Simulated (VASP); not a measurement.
# H4BrN (P-43m) in VASP: a series of runs

Runs on H4BrN. Level: r2SCAN. Tasks: single point.

All numbers are computed with VASP 6.6.1; they aren't measurements. Logs are shortened: lines on timing, memory, paths and dates and some standing lists are left out, and cuts for length are marked.

### 1 The cell of the first run

It takes space group P-43m (No. 215, cubic). The conventional cell has a = 4.026 Å, b = 4.026 Å, c = 4.026 Å, α = 90.00°, β = 90.00°, γ = 90.00°. H (site symmetry 3m) has 1 N at 1.03 Å within 1.4 Å. Br (site symmetry -43m) has 16 H at 2.46 to 3.29 Å within 3.3 Å. N (site symmetry -43m) has 4 H at 1.03 Å within 1.4 Å.

### 2 Single point, r2SCAN

The input, POSCAR:

```
H4BrN
1.0
    4.0261985807      0.0000000000      0.0000000000
    0.0000000000      4.0261985807      0.0000000000
    0.0000000000      0.0000000000      4.0261985807
H Br N
4 1 1
Direct
    0.1479093716      0.1479093716      0.1479093716
    0.1479093716      0.8520906284      0.8520906284
    0.8520906284      0.8520906284      0.1479093716
    0.8520906284      0.1479093716      0.8520906284
    0.5000000000      0.5000000000      0.5000000000
    0.0000000000      0.0000000000      0.0000000000
```

The input, INCAR.step1:

```
SYSTEM = H4BrN
ALGO = Normal ; EDIFF = 1E-4
ENCUT = 520 ; GGA = PE
ISMEAR = -1 ; LASPH = .True.
LCHARG = .False. ; LREAL = .False.
LWAVE = .True. ; NBANDS = 17
NELM = 80 ; PREC = Accurate
SIGMA = 0.02
```

The input, INCAR.step2:

```
SYSTEM = H4BrN
ALGO = Normal ; EDIFF = 1E-6
ENCUT = 520 ; ISIF = 2
ISMEAR = -1 ; ISTART = 1
LASPH = .True. ; LCHARG = .True.
LELF = .True. ; LMIXTAU = .True.
LREAL = .False. ; LVHAR = .True.
LWAVE = .False. ; METAGGA = R2SCAN
NBANDS = 17 ; NELM = 80
PREC = Accurate ; SIGMA = 0.02
```

The input, KPOINTS:

```
k-points
0
Gamma
  6 6 6
  0 0 0
```

Potentials or basis: VASP PAW PBE potentials, release 64 (H, Br, N).

Launch:

```sh
cat potpaw_PBE.64/H/POTCAR potpaw_PBE.64/Br/POTCAR potpaw_PBE.64/N/POTCAR > POTCAR
cp INCAR.step1 INCAR
mpirun -np 1 vasp_std > vasp.out
cp INCAR.step2 INCAR
mpirun -np 1 vasp_std > vasp.out
```

OUTCAR:

```text
SYSTEM = H4BrN
   EDIFF = 1E-6
   ENCUT = 520
   ISIF = 2
   ISMEAR = -1
   ISTART = 1
   LASPH = .True.
   LREAL = .False.
   METAGGA = R2SCAN
   NELM = 80
   PREC = Accurate

 ion  position               nearest neighbor table
   1  0.148  0.148  0.148-   6 1.03
   2  0.148  0.852  0.852-   6 1.03
   3  0.852  0.852  0.148-   6 1.03
   4  0.852  0.148  0.852-   6 1.03
   5  0.500  0.500  0.500-
   6  0.000  0.000  0.000-   1 1.03   2 1.03   3 1.03   4 1.03

  LATTYP: Found a simple cubic cell.
 ALAT       =     4.0261985807

  Lattice vectors:

 A1 = (   4.0261985807,   0.0000000000,   0.0000000000)
 A2 = (   0.0000000000,   4.0261985807,   0.0000000000)
 A3 = (   0.0000000000,   0.0000000000,   4.0261985807)

Analysis of symmetry for initial positions (statically):
=====================================================================
 Subroutine PRICEL returns:
 Original cell was already a primitive cell.

 Routine SETGRP: Setting up the symmetry group for a
 simple cubic supercell.

 Subroutine GETGRP returns: Found 24 space group operations
 (whereof 24 operations were pure point group operations)
 out of a pool of 48 trial point group operations.

The static configuration has the point symmetry T_d .

Analysis of symmetry for dynamics (positions and initial velocities):
=====================================================================
 Subroutine PRICEL returns:
 Original cell was already a primitive cell.

 Routine SETGRP: Setting up the symmetry group for a
 simple cubic supercell.

 Subroutine GETGRP returns: Found 24 space group operations
 (whereof 24 operations were pure point group operations)
 out of a pool of 48 trial point group operations.

The dynamic configuration has the point symmetry T_d .

 Subroutine INISYM returns: Found 24 space group operations
 (whereof 24 operations are pure point group operations),
 and found     1 'primitive' translations

----------------------------------------------------------------------------------------

                                     Primitive cell

  volume of cell :      65.2658

  direct lattice vectors                    reciprocal lattice vectors
     4.026198581  0.000000000  0.000000000     0.248373243  0.000000000  0.000000000
     0.000000000  4.026198581  0.000000000     0.000000000  0.248373243  0.000000000
     0.000000000  0.000000000  4.026198581     0.000000000  0.000000000  0.248373243

  length of vectors
     4.026198581  4.026198581  4.026198581     0.248373243  0.248373243  0.248373243

  position of ions in fractional coordinates (direct lattice)
     0.147909372  0.147909372  0.147909372
     0.147909372  0.852090628  0.852090628
     0.852090628  0.852090628  0.147909372
     0.852090628  0.147909372  0.852090628
     0.500000000  0.500000000  0.500000000
     0.000000000  0.000000000  0.000000000

  ion indices of the primitive-cell ions
   primitive index   ion index
                 1           1
                 2           2
                 3           3
                 4           4
                 5           5
                 6           6

----------------------------------------------------------------------------------------

 KPOINTS: k-points

Automatic generation of k-mesh.
 Grid dimensions read from file:
 generate k-points for:    6    6    6

 Generating k-lattice:

  Cartesian coordinates                     Fractional coordinates (reciprocal lattice)
     0.041395541  0.000000000  0.000000000     0.166666667  0.000000000  0.000000000
     0.000000000  0.041395541  0.000000000     0.000000000  0.166666667  0.000000000
     0.000000000  0.000000000  0.041395541     0.000000000  0.000000000  0.166666667

  Length of vectors
     0.041395541  0.041395541  0.041395541

  Shift w.r.t. Gamma in fractional coordinates (k-lattice)
     0.000000000  0.000000000  0.000000000

 Subroutine IBZKPT returns following result:
 ===========================================

 Found     20 irreducible k-points:

 Following reciprocal coordinates:
            Coordinates               Weight
  0.000000  0.000000  0.000000      1.000000
  0.166667  0.000000  0.000000      6.000000
  0.333333  0.000000  0.000000      6.000000
  0.500000  0.000000  0.000000      3.000000
  0.166667  0.166667  0.000000     12.000000
  0.333333  0.166667  0.000000     24.000000
[... 12 lines left out ...]
  0.500000  0.500000  0.333333      6.000000
  0.500000  0.500000  0.500000      1.000000
   k-points           NKPTS =     20   k-points in BZ     NKDIM =     20   number of bands    NBANDS=     17
   number of dos      NEDOS =    301   number of ions     NIONS =      6
   total plane-waves  NPLWV =  27000
   dimension x,y,z NGX =    30 NGY =   30 NGZ =   30
   dimension x,y,z NGXF=    60 NGYF=   60 NGZF=   60
   ions per type =               4   1   1
   NGX,Y,Z   is equivalent  to a cutoff of  12.39, 12.39, 12.39 a.u.
   NGXF,Y,Z  is equivalent  to a cutoff of  24.77, 24.77, 24.77 a.u.
 SYSTEM =  H4BrN
   PREC   = accura    normal or accurate (medium, high low for compatibility)
   ISTART =      1    job   : 0-new  1-cont  2-samecut
   ICHARG =      0    charge: 1-file 2-atom 10-const
   ISPIN  =      1    spin polarized calculation?
   LNONCOLLINEAR =      F non collinear calculations
   LSORBIT =      F    spin-orbit coupling
   LASPH  =      T    aspherical Exc in radial PAW
   ENCUT  =  520.0 eV  38.22 Ry    6.18 a.u.   7.49  7.49  7.49*2*pi/ulx,y,z
   NELM   =     80;   NELMIN=  2; NELMDL=  0     # of ELM steps
   EDIFF  = 0.1E-05   stopping-criterion for ELM
   LREAL  =      F    real-space projection
   EDIFFG = 0.1E-04   stopping-criterion for IOM
   NSW    =      0    number of steps for IOM
   IBRION =     -1    ionic relax: 0-MD 1-quasi-New 2-CG
   NFREE  =      0    steps in history (QN), initial steepest desc. (CG)
   ISIF   =      2    stress and relaxation
   ISYM   =      2    0-nonsym 1-usesym 2-fastsym
   POTIM  = 0.5000    time-step for ionic-motion
   TEBEG  =    0.0;   TEEND  =   0.0 temperature during run
   PSTRESS=    0.0 pullay stress
   NELECT =      16.0000    total number of electrons
   NUPDOWN=      -1.0000    fix difference up-down
   EMIN   =  10.00;   EMAX   =-10.00  energy-range for DOS
   EFERMI =   0.00;   METHOD = LEGACY
   ISMEAR =    -1;   SIGMA  =   0.02  broadening in eV -4-tet -1-fermi 0-gaus
   EFERMI_NEDOS =   21; number of points for ismear=-14 and -15
   IALGO  =     38    algorithm
   IMIX   =      4    mixing-type and parameters
     AMIX     =   0.40;   BMIX     =  1.00
     AMIX_MAG =   1.60;   BMIX_MAG =  1.00
  volume/ion in A,a.u.               =      10.88        73.41
  Fermi-wavevector in a.u.,A,eV,Ry     =   1.024597  1.936207 14.283375  1.049798
  Thomas-Fermi vector in A             =   2.158392
   LORBIT       =      0    0 simple, 1 ext, 2 COOP (PROOUT), +10 PAW based schemes
   METAGGA = R2SCAN    functional components
   LHFCALC =     F    Hartree Fock is set to
   AEXX    =    0.0000 exact exchange contribution
   IVDW    =     0    specifies the selected vdW correction
   LEPSILON=     F    determine dielectric tensor
   LRPA    =     F    only Hartree local field effects (RPA)
 non-spin polarized calculation
  energy-cutoff  :      520.00
  volume of cell :       65.27
 maximum number of plane-waves:      1791
 NGX is ok and might be reduce to    30
   NGX = 15   NGY = 15   NGZ = 15

 number of electron      15.9999988 magnetization

 Free energy of the ion-electron system (eV)
  ---------------------------------------------------
  ext. energy  EPLUGINS =         0.00000000
  ---------------------------------------------------
  free energy    TOTEN  =       -39.70685585 eV

  energy without entropy =      -39.70685585  energy(sigma->0) =      -39.70685585

 E-fermi :  -0.3294     XC(G=0):  -8.5795

 val. band max:       -0.8220566976   @ k =   0.5000   0.5000   0.0000
 cond. band min:       3.9158173250   @ k =   0.0000   0.0000   0.0000
 fundamental gap:      4.7378740226
 Fermi energy:        -0.3294349854

 k-point     1 :       0.0000    0.0000    0.0000
  band No.  band energies     occupation
      1     -20.1767      2.00000
      2     -13.9161      2.00000
      3      -8.6459      2.00000
      4      -8.6459      2.00000
      5      -8.6459      2.00000
      6      -0.9043      2.00000
[... 9 lines left out ...]
     16      14.7132      0.00000
     17      14.7132      0.00000

 k-point     2 :       0.1667    0.0000    0.0000
  band No.  band energies     occupation
      1     -20.1593      2.00000
      2     -13.9239      2.00000
      3      -8.6630      2.00000
      4      -8.6270      2.00000
      5      -8.6270      2.00000
      6      -1.4446      2.00000
[... 9 lines left out ...]
     16      13.6895      0.00000
     17      13.6895      0.00000

 k-point     3 :       0.3333    0.0000    0.0000
  band No.  band energies     occupation
      1     -20.1240      2.00000
      2     -13.9420      2.00000
      3      -8.6856      2.00000
      4      -8.5889      2.00000
      5      -8.5889      2.00000
      6      -2.2873      2.00000
[... 9 lines left out ...]
     16      12.3890      0.00000
     17      12.3890      0.00000

 k-point     4 :       0.5000    0.0000    0.0000
  band No.  band energies     occupation
      1     -20.1060      2.00000
      2     -13.9524      2.00000
      3      -8.6908      2.00000
      4      -8.5694      2.00000
      5      -8.5694      2.00000
      6      -2.6430      2.00000
[... 9 lines left out ...]
     16      11.8468      0.00000
     17      11.8468      0.00000

 k-point     5 :       0.1667    0.1667    0.0000
  band No.  band energies     occupation
      1     -20.1432      2.00000
      2     -13.9178      2.00000
      3      -8.7349      2.00000
      4      -8.6210      2.00000
      5      -8.5832      2.00000
      6      -1.5791      2.00000
[... 9 lines left out ...]
     16      13.1381      0.00000
     17      13.8590      0.00000

 k-point     6 :       0.3333    0.1667    0.0000
  band No.  band energies     occupation
      1     -20.1108      2.00000
      2     -13.9074      2.00000
      3      -8.7845      2.00000
      4      -8.6415      2.00000
      5      -8.5508      2.00000
      6      -2.1718      2.00000
[... 9 lines left out ...]
     16      12.4529      0.00000
     17      13.0348      0.00000
[... 201 lines left out ...]
 k-point    17 :       0.3333    0.3333    0.3333
  band No.  band energies     occupation
      1     -20.0504      2.00000
      2     -13.7171      2.00000
      3      -8.8170      2.00000
      4      -8.8170      2.00000
      5      -8.7858      2.00000
      6      -1.8903      2.00000
[... 9 lines left out ...]
     16      14.0778      0.00000
     17      14.0778      0.00000

 k-point    18 :       0.5000    0.3333    0.3333
  band No.  band energies     occupation
      1     -20.0389      2.00000
      2     -13.6754      2.00000
      3      -8.9002      2.00000
      4      -8.8046      2.00000
      5      -8.7845      2.00000
      6      -2.1097      2.00000
[... 9 lines left out ...]
     16      14.1140      0.00000
     17      16.0330      0.00000

 k-point    19 :       0.5000    0.5000    0.3333
  band No.  band energies     occupation
      1     -20.0283      2.00000
      2     -13.6317      2.00000
      3      -8.8912      2.00000
      4      -8.8912      2.00000
      5      -8.7626      2.00000
      6      -2.1319      2.00000
[... 9 lines left out ...]
     16      15.2490      0.00000
     17      17.1095      0.00000

 k-point    20 :       0.5000    0.5000    0.5000
  band No.  band energies     occupation
      1     -20.0178      2.00000
      2     -13.5917      2.00000
      3      -8.8542      2.00000
      4      -8.8542      2.00000
      5      -8.8542      2.00000
      6      -2.2237      2.00000
[... 9 lines left out ...]
     16      17.2502      0.00000
     17      17.3100      0.00000

------------------------ aborting loop because EDIFF is reached ----------------------------------------

  FORCE on cell =-STRESS in cart. coord.  units (eV):
  Direction    XX          YY          ZZ          XY          YZ          ZX
  --------------------------------------------------------------------------------------
  -------------------------------------------------------------------------------------
  Total       -0.0138167     -0.0138167     -0.0138167     -0.0000000     -0.0000000     -0.0000000
  in kB       -0.3391791     -0.3391791     -0.3391791     -0.0000000     -0.0000000     -0.0000000
  external PRESSURE =      -0.3391791 kB  Pullay stress =       0.0000000 kB

 VOLUME and BASIS-vectors are now :
 -----------------------------------------------------------------------------
  energy-cutoff  :      520.00
  volume of cell :       65.27
      direct lattice vectors                 reciprocal lattice vectors
     4.026198581  0.000000000  0.000000000     0.248373243  0.000000000  0.000000000
     0.000000000  4.026198581  0.000000000     0.000000000  0.248373243  0.000000000
     0.000000000  0.000000000  4.026198581     0.000000000  0.000000000  0.248373243

 POSITION                                       TOTAL-FORCE (eV/Angst)
 -----------------------------------------------------------------------------------
      0.59551      0.59551      0.59551         0.037621      0.037621      0.037621
      0.59551      3.43069      3.43069         0.037621     -0.037621     -0.037621
      3.43069      3.43069      0.59551        -0.037621     -0.037621      0.037621
      3.43069      0.59551      3.43069        -0.037621      0.037621     -0.037621
      2.01310      2.01310      2.01310         0.000000     -0.000000     -0.000000
      0.00000      0.00000      0.00000         0.000000     -0.000000     -0.000000
 -----------------------------------------------------------------------------------
    total drift:                               -0.000000     -0.000000      0.000000

  FREE ENERGIE OF THE ION-ELECTRON SYSTEM (eV)
  ---------------------------------------------------
  free  energy   TOTEN  =       -39.7068558496 eV

  energy  without entropy=      -39.7068558496  energy(sigma->0) =      -39.70685585
```

It took 54 s on 1 thread of Intel Xeon 6975P-C (Granite Rapids), shared host; peak memory 0.17 GiB.

What came out:

```
Free energy            : -39.7069 eV
Pressure               : 0.0 GPa
Largest force          : 0.065 eV/Å
Band gap on the k mesh : 4.74 eV (least direct gap 4.82 eV)
```

Forces on the atoms (eV/Å):
```
H    0.038  0.038  0.038
H    0.038 -0.038 -0.038
H   -0.038 -0.038  0.038
H   -0.038  0.038 -0.038
Br   0.000  0.000  0.000
N    0.000  0.000  0.000
```

Caveat: the PAW data sets were made with another functional, which shifts forces and pressure a little.

[end of part 1 of 2]
